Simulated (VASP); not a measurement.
# KNaICl (Pmmm) in VASP: single point with PBEsol

Aim: the single point of KNaICl with PBEsol.

Everything below comes from runs of VASP 6.6.1. Logs are shortened: lines on timing, memory, paths and dates and some standing lists are left out, and cuts for length are marked.

## 1. The cell of the first run

Symmetry: Pmmm, No. 47, orthorhombic system. Conventional cell: a = 4.403 Å, b = 4.425 Å, c = 6.671 Å, α = 90.00°, β = 90.00°, γ = 90.00°. Within 4.1 Å of K (site symmetry mmm) lie 4 Cl at 3.12 Å and 2 I at 3.34 Å. Na (site symmetry mmm) has 4 I at 3.12 Å and 2 Cl at 3.34 Å within 4.1 Å. Within 4.1 Å of I (site symmetry mmm) lie 4 Na at 3.12 Å and 2 K at 3.34 Å. Within 4.1 Å of Cl (site symmetry mmm) lie 4 K at 3.12 Å and 2 Na at 3.34 Å.

## 2. Single point, PBEsol (strain xx of -0.005)

Contents of INCAR:

```
SYSTEM = KNaICl
ALGO = Normal
EDIFF = 1E-6
ENCUT = 520
GGA = PS
ISIF = 2
ISMEAR = 0
LASPH = .TRUE.
LCHARG = .TRUE.
LELF = .TRUE.
LREAL = .FALSE.
LVHAR = .TRUE.
LWAVE = .FALSE.
NBANDS = 23
NELM = 60
PREC = Accurate
SIGMA = 0.01
```

Contents of KPOINTS:

```
k-points
0
G
  4 4 4
  0 0 0
```

Contents of POSCAR:

```
KNaICl
1.0
    4.4033592068      0.0000000000      0.0000000000
    0.0000000000      4.4254866400      0.0000000000
    0.0000000000      0.0000000000      6.6711176350
K Na I Cl
1 1 1 1
Direct
    0.5000000000      0.5000000000      0.5000000000
    0.0000000000      0.0000000000      0.0000000000
    0.5000000000      0.5000000000      0.0000000000
    0.0000000000      0.0000000000      0.5000000000
```

Potentials or basis: VASP PAW PBE potentials, release 64 (K_sv, Na_pv, I, Cl).

Started as:

```
$ cat potpaw_PBE.64/K_sv/POTCAR potpaw_PBE.64/Na_pv/POTCAR potpaw_PBE.64/I/POTCAR potpaw_PBE.64/Cl/POTCAR > POTCAR
$ mpirun -np 1 vasp_std > vasp.out
```

OUTCAR:

```text
SYSTEM = KNaICl
   EDIFF = 1E-6
   ENCUT = 520
   GGA = PS
   ISIF = 2
   ISMEAR = 0
   LASPH = .TRUE.
   LREAL = .FALSE.
   NELM = 60
   PREC = Accurate

 ion  position               nearest neighbor table
   1  0.500  0.500  0.500-   4 3.12   4 3.12   4 3.12   4 3.12   3 3.34   3 3.34
   2  0.000  0.000  0.000-   3 3.12   3 3.12   3 3.12   3 3.12
   3  0.500  0.500  0.000-   2 3.12   2 3.12   2 3.12   2 3.12   1 3.34   1 3.34
   4  0.000  0.000  0.500-   1 3.12   1 3.12   1 3.12   1 3.12

  LATTYP: Found a simple orthorhombic cell.
 ALAT       =     4.4033592068
 B/A-ratio  =     1.0050251256
 C/A-ratio  =     1.5150064580

  Lattice vectors:

 A1 = (   4.4033592068,   0.0000000000,   0.0000000000)
 A2 = (   0.0000000000,   4.4254866400,   0.0000000000)
 A3 = (   0.0000000000,   0.0000000000,   6.6711176350)

Analysis of symmetry for initial positions (statically):
=====================================================================
 Subroutine PRICEL returns:
 Original cell was already a primitive cell.

 Routine SETGRP: Setting up the symmetry group for a
 simple orthorhombic supercell.

 Subroutine GETGRP returns: Found  8 space group operations
 (whereof  8 operations were pure point group operations)
 out of a pool of  8 trial point group operations.

The static configuration has the point symmetry D_2h.

Analysis of symmetry for dynamics (positions and initial velocities):
=====================================================================
 Subroutine PRICEL returns:
 Original cell was already a primitive cell.

 Routine SETGRP: Setting up the symmetry group for a
 simple orthorhombic supercell.

 Subroutine GETGRP returns: Found  8 space group operations
 (whereof  8 operations were pure point group operations)
 out of a pool of  8 trial point group operations.

The dynamic configuration has the point symmetry D_2h.

 Subroutine INISYM returns: Found  8 space group operations
 (whereof  8 operations are pure point group operations),
 and found     1 'primitive' translations

----------------------------------------------------------------------------------------

                                     Primitive cell

  volume of cell :     130.0001

  direct lattice vectors                    reciprocal lattice vectors
     4.403359207  0.000000000  0.000000000     0.227099347  0.000000000  0.000000000
     0.000000000  4.425486640  0.000000000     0.000000000  0.225963850  0.000000000
     0.000000000  0.000000000  6.671117635     0.000000000  0.000000000  0.149899920

  length of vectors
     4.403359207  4.425486640  6.671117635     0.227099347  0.225963850  0.149899920

  position of ions in fractional coordinates (direct lattice)
     0.500000000  0.500000000  0.500000000
     0.000000000  0.000000000  0.000000000
     0.500000000  0.500000000  0.000000000
     0.000000000  0.000000000  0.500000000

  ion indices of the primitive-cell ions
   primitive index   ion index
                 1           1
                 2           2
                 3           3
                 4           4

----------------------------------------------------------------------------------------

 KPOINTS: k-points

Automatic generation of k-mesh.
 Grid dimensions read from file:
 generate k-points for:    4    4    4

 Generating k-lattice:

  Cartesian coordinates                     Fractional coordinates (reciprocal lattice)
     0.056774837  0.000000000  0.000000000     0.250000000  0.000000000  0.000000000
     0.000000000  0.056490963  0.000000000     0.000000000  0.250000000  0.000000000
     0.000000000  0.000000000  0.037474980     0.000000000  0.000000000  0.250000000

  Length of vectors
     0.056774837  0.056490963  0.037474980

  Shift w.r.t. Gamma in fractional coordinates (k-lattice)
     0.000000000  0.000000000  0.000000000

 Subroutine IBZKPT returns following result:
 ===========================================

 Found     27 irreducible k-points:

 Following reciprocal coordinates:
            Coordinates               Weight
  0.000000  0.000000  0.000000      1.000000
  0.250000  0.000000  0.000000      2.000000
  0.500000  0.000000  0.000000      1.000000
  0.000000  0.250000  0.000000      2.000000
  0.250000  0.250000  0.000000      4.000000
  0.500000  0.250000  0.000000      2.000000
[... 16 lines left out ...]
  0.250000  0.250000  0.500000      4.000000
  0.500000  0.250000  0.500000      2.000000
 [... further k-points ...]
   k-points           NKPTS =     27   k-points in BZ     NKDIM =     27   number of bands    NBANDS=     23
   number of dos      NEDOS =    301   number of ions     NIONS =      4
   total plane-waves  NPLWV =  64800
   dimension x,y,z NGX =    36 NGY =   36 NGZ =   50
   dimension x,y,z NGXF=    72 NGYF=   72 NGZF=  100
   ions per type =               1   1   1   1
   NGX,Y,Z   is equivalent  to a cutoff of  13.59, 13.52, 12.46 a.u.
   NGXF,Y,Z  is equivalent  to a cutoff of  27.18, 27.05, 24.92 a.u.
 SYSTEM =  KNaICl
   PREC   = accura    normal or accurate (medium, high low for compatibility)
   ISTART =      0    job   : 0-new  1-cont  2-samecut
   ICHARG =      2    charge: 1-file 2-atom 10-const
   ISPIN  =      1    spin polarized calculation?
   LNONCOLLINEAR =      F non collinear calculations
   LSORBIT =      F    spin-orbit coupling
   LASPH  =      T    aspherical Exc in radial PAW
   ENCUT  =  520.0 eV  38.22 Ry    6.18 a.u.   8.19  8.23 12.40*2*pi/ulx,y,z
   NELM   =     60;   NELMIN=  2; NELMDL= -5     # of ELM steps
   EDIFF  = 0.1E-05   stopping-criterion for ELM
   LREAL  =      F    real-space projection
   EDIFFG = 0.1E-04   stopping-criterion for IOM
   NSW    =      0    number of steps for IOM
   IBRION =     -1    ionic relax: 0-MD 1-quasi-New 2-CG
   NFREE  =      0    steps in history (QN), initial steepest desc. (CG)
   ISIF   =      2    stress and relaxation
   ISYM   =      2    0-nonsym 1-usesym 2-fastsym
   POTIM  = 0.5000    time-step for ionic-motion
   TEBEG  =    0.0;   TEEND  =   0.0 temperature during run
   PSTRESS=    0.0 pullay stress
   NELECT =      30.0000    total number of electrons
   NUPDOWN=      -1.0000    fix difference up-down
   EMIN   =  10.00;   EMAX   =-10.00  energy-range for DOS
   EFERMI =   0.00;   METHOD = LEGACY
   ISMEAR =     0;   SIGMA  =   0.01  broadening in eV -4-tet -1-fermi 0-gaus
   EFERMI_NEDOS =   21; number of points for ismear=-14 and -15
   IALGO  =     38    algorithm
   IMIX   =      4    mixing-type and parameters
     AMIX     =   0.40;   BMIX     =  1.00
     AMIX_MAG =   1.60;   BMIX_MAG =  1.00
  volume/ion in A,a.u.               =      32.50       219.32
  Fermi-wavevector in a.u.,A,eV,Ry     =   1.004155  1.897577 13.719120  1.008327
  Thomas-Fermi vector in A             =   2.136753
   LORBIT       =      0    0 simple, 1 ext, 2 COOP (PROOUT), +10 PAW based schemes
   GGA     = PS    functional components
   LHFCALC =     F    Hartree Fock is set to
   AEXX    =    0.0000 exact exchange contribution
   IVDW    =     0    specifies the selected vdW correction
   LEPSILON=     F    determine dielectric tensor
   LRPA    =     F    only Hartree local field effects (RPA)
 non-spin polarized calculation
 Gauss-broadening in eV      SIGMA  =   0.01
  energy-cutoff  :      520.00
  volume of cell :      130.00
 maximum number of plane-waves:      3532
 NGX is ok and might be reduce to    36
   NGX = 17   NGY = 17   NGZ = 25

 number of electron      30.0000000 magnetization

 Free energy of the ion-electron system (eV)
  ---------------------------------------------------
  ext. energy  EPLUGINS =         0.00000000
  ---------------------------------------------------
  free energy    TOTEN  =       -12.51588421 eV

  energy without entropy =      -12.51588421  energy(sigma->0) =      -12.51588421

 E-fermi :  -0.3679     XC(G=0):  -7.7755

 val. band max:       -0.4619882424   @ k =   0.0000   0.5000   0.0000
 cond. band min:       3.5605150417   @ k =   0.0000   0.0000   0.0000
 fundamental gap:      4.0225032842
 Fermi energy:        -0.3678969738

 k-point     1 :       0.0000    0.0000    0.0000
  band No.  band energies     occupation
      1     -27.9386      2.00000
      2     -22.4810      2.00000
      3     -22.4806      2.00000
      4     -22.4741      2.00000
      5     -12.8308      2.00000
      6     -11.6180      2.00000
[... 15 lines left out ...]
     22       8.0662      0.00000
     23       8.5393      0.00000

 k-point     2 :       0.2500    0.0000    0.0000
  band No.  band energies     occupation
      1     -27.9364      2.00000
      2     -22.4835      2.00000
      3     -22.4801      2.00000
      4     -22.4739      2.00000
      5     -12.9262      2.00000
      6     -11.6125      2.00000
[... 15 lines left out ...]
     22       8.5022      0.00000
     23       8.5259      0.00000

 k-point     3 :       0.5000    0.0000    0.0000
  band No.  band energies     occupation
      1     -27.9342      2.00000
      2     -22.4861      2.00000
      3     -22.4796      2.00000
      4     -22.4738      2.00000
      5     -13.0106      2.00000
      6     -11.6070      2.00000
[... 15 lines left out ...]
     22       8.3361      0.00000
     23       8.4092      0.00000

 k-point     4 :       0.0000    0.2500    0.0000
  band No.  band energies     occupation
      1     -27.9365      2.00000
      2     -22.4830      2.00000
      3     -22.4805      2.00000
      4     -22.4739      2.00000
      5     -12.9279      2.00000
      6     -11.6127      2.00000
[... 15 lines left out ...]
     22       8.5082      0.00000
     23       8.5103      0.00000

 k-point     5 :       0.2500    0.2500    0.0000
  band No.  band energies     occupation
      1     -27.9345      2.00000
      2     -22.4830      2.00000
      3     -22.4823      2.00000
      4     -22.4738      2.00000
      5     -12.9136      2.00000
      6     -11.6077      2.00000
[... 15 lines left out ...]
     22       8.6581      0.00000
     23       8.9699      0.00000

 k-point     6 :       0.5000    0.2500    0.0000
  band No.  band energies     occupation
      1     -27.9324      2.00000
      2     -22.4853      2.00000
      3     -22.4818      2.00000
      4     -22.4736      2.00000
      5     -12.9026      2.00000
      6     -11.6027      2.00000
[... 15 lines left out ...]
     22       9.7163      0.00000
     23       9.7213      0.00000

 k-point     7 :       0.0000    0.5000    0.0000
  band No.  band energies     occupation
      1     -27.9344      2.00000
      2     -22.4855      2.00000
      3     -22.4801      2.00000
      4     -22.4738      2.00000
      5     -13.0133      2.00000
      6     -11.6074      2.00000
[... 353 lines left out ...]
     22       8.4377      0.00000
     23       8.7577      0.00000

 k-point    21 :       0.5000    0.0000    0.5000
  band No.  band energies     occupation
      1     -27.9342      2.00000
      2     -22.4861      2.00000
      3     -22.4796      2.00000
      4     -22.4739      2.00000
      5     -13.0086      2.00000
      6     -11.8114      2.00000
[... 15 lines left out ...]
     22       8.9431      0.00000
     23       9.2460      0.00000

 k-point    22 :       0.0000    0.2500    0.5000
  band No.  band energies     occupation
      1     -27.9365      2.00000
      2     -22.4831      2.00000
      3     -22.4805      2.00000
      4     -22.4740      2.00000
      5     -12.9244      2.00000
      6     -11.8396      2.00000
[... 15 lines left out ...]
     22       8.4808      0.00000
     23       8.7412      0.00000

 k-point    23 :       0.2500    0.2500    0.5000
  band No.  band energies     occupation
      1     -27.9344      2.00000
      2     -22.4830      2.00000
      3     -22.4824      2.00000
      4     -22.4739      2.00000
      5     -12.9109      2.00000
      6     -11.8166      2.00000
[... 15 lines left out ...]
     22       8.6619      0.00000
     23       8.7271      0.00000

 k-point    24 :       0.5000    0.2500    0.5000
  band No.  band energies     occupation
      1     -27.9324      2.00000
      2     -22.4853      2.00000
      3     -22.4818      2.00000
      4     -22.4737      2.00000
      5     -12.9008      2.00000
      6     -11.7946      2.00000
[... 15 lines left out ...]
     22       9.1394      0.00000
     23       9.2430      0.00000

 [... further k-points ...]
[... 5 lines left out ...]
  --------------------------------------------------------------------------------------
  -------------------------------------------------------------------------------------
  Total        0.2119810      0.1469259      0.0718928      0.0000000      0.0000000      0.0000000
  in kB        2.6125446      1.8107783      0.8860380      0.0000000      0.0000000      0.0000000
  external PRESSURE =       1.7697870 kB  Pullay stress =       0.0000000 kB

 VOLUME and BASIS-vectors are now :
 -----------------------------------------------------------------------------
  energy-cutoff  :      520.00
  volume of cell :      130.00
      direct lattice vectors                 reciprocal lattice vectors
     4.403359207  0.000000000  0.000000000     0.227099347  0.000000000  0.000000000
     0.000000000  4.425486640  0.000000000     0.000000000  0.225963850  0.000000000
     0.000000000  0.000000000  6.671117635     0.000000000  0.000000000  0.149899920

 POSITION                                       TOTAL-FORCE (eV/Angst)
 -----------------------------------------------------------------------------------
      2.20168      2.21274      3.33556         0.000000      0.000000      0.000000
      0.00000      0.00000      0.00000         0.000000      0.000000      0.000000
      2.20168      2.21274      0.00000         0.000000      0.000000      0.000000
      0.00000      0.00000      3.33556         0.000000      0.000000      0.000000
 -----------------------------------------------------------------------------------
    total drift:                                0.000000      0.000000      0.000000

  FREE ENERGIE OF THE ION-ELECTRON SYSTEM (eV)
  ---------------------------------------------------
  free  energy   TOTEN  =       -12.5158842129 eV

  energy  without entropy=      -12.5158842129  energy(sigma->0) =      -12.51588421
```

Wall time 57 s (1 thread of Intel Xeon Platinum 8488C (Sapphire Rapids), shared host); peak memory 0.29 GiB.

Results:

```yaml
Free_energy: -12.5159 eV
Pressure: 0.2 GPa
Band_gap_on_the_k_mesh: 4.02 eV, indirect (least direct gap 4.06 eV)
```

Caveat: the cell differs from its parent crystal (strain xx of -0.005); the PAW data sets were made with another functional, which shifts forces and pressure a little; spin-orbit coupling is left out, which moves the levels of the heavy elements. A k mesh can miss the band edges.
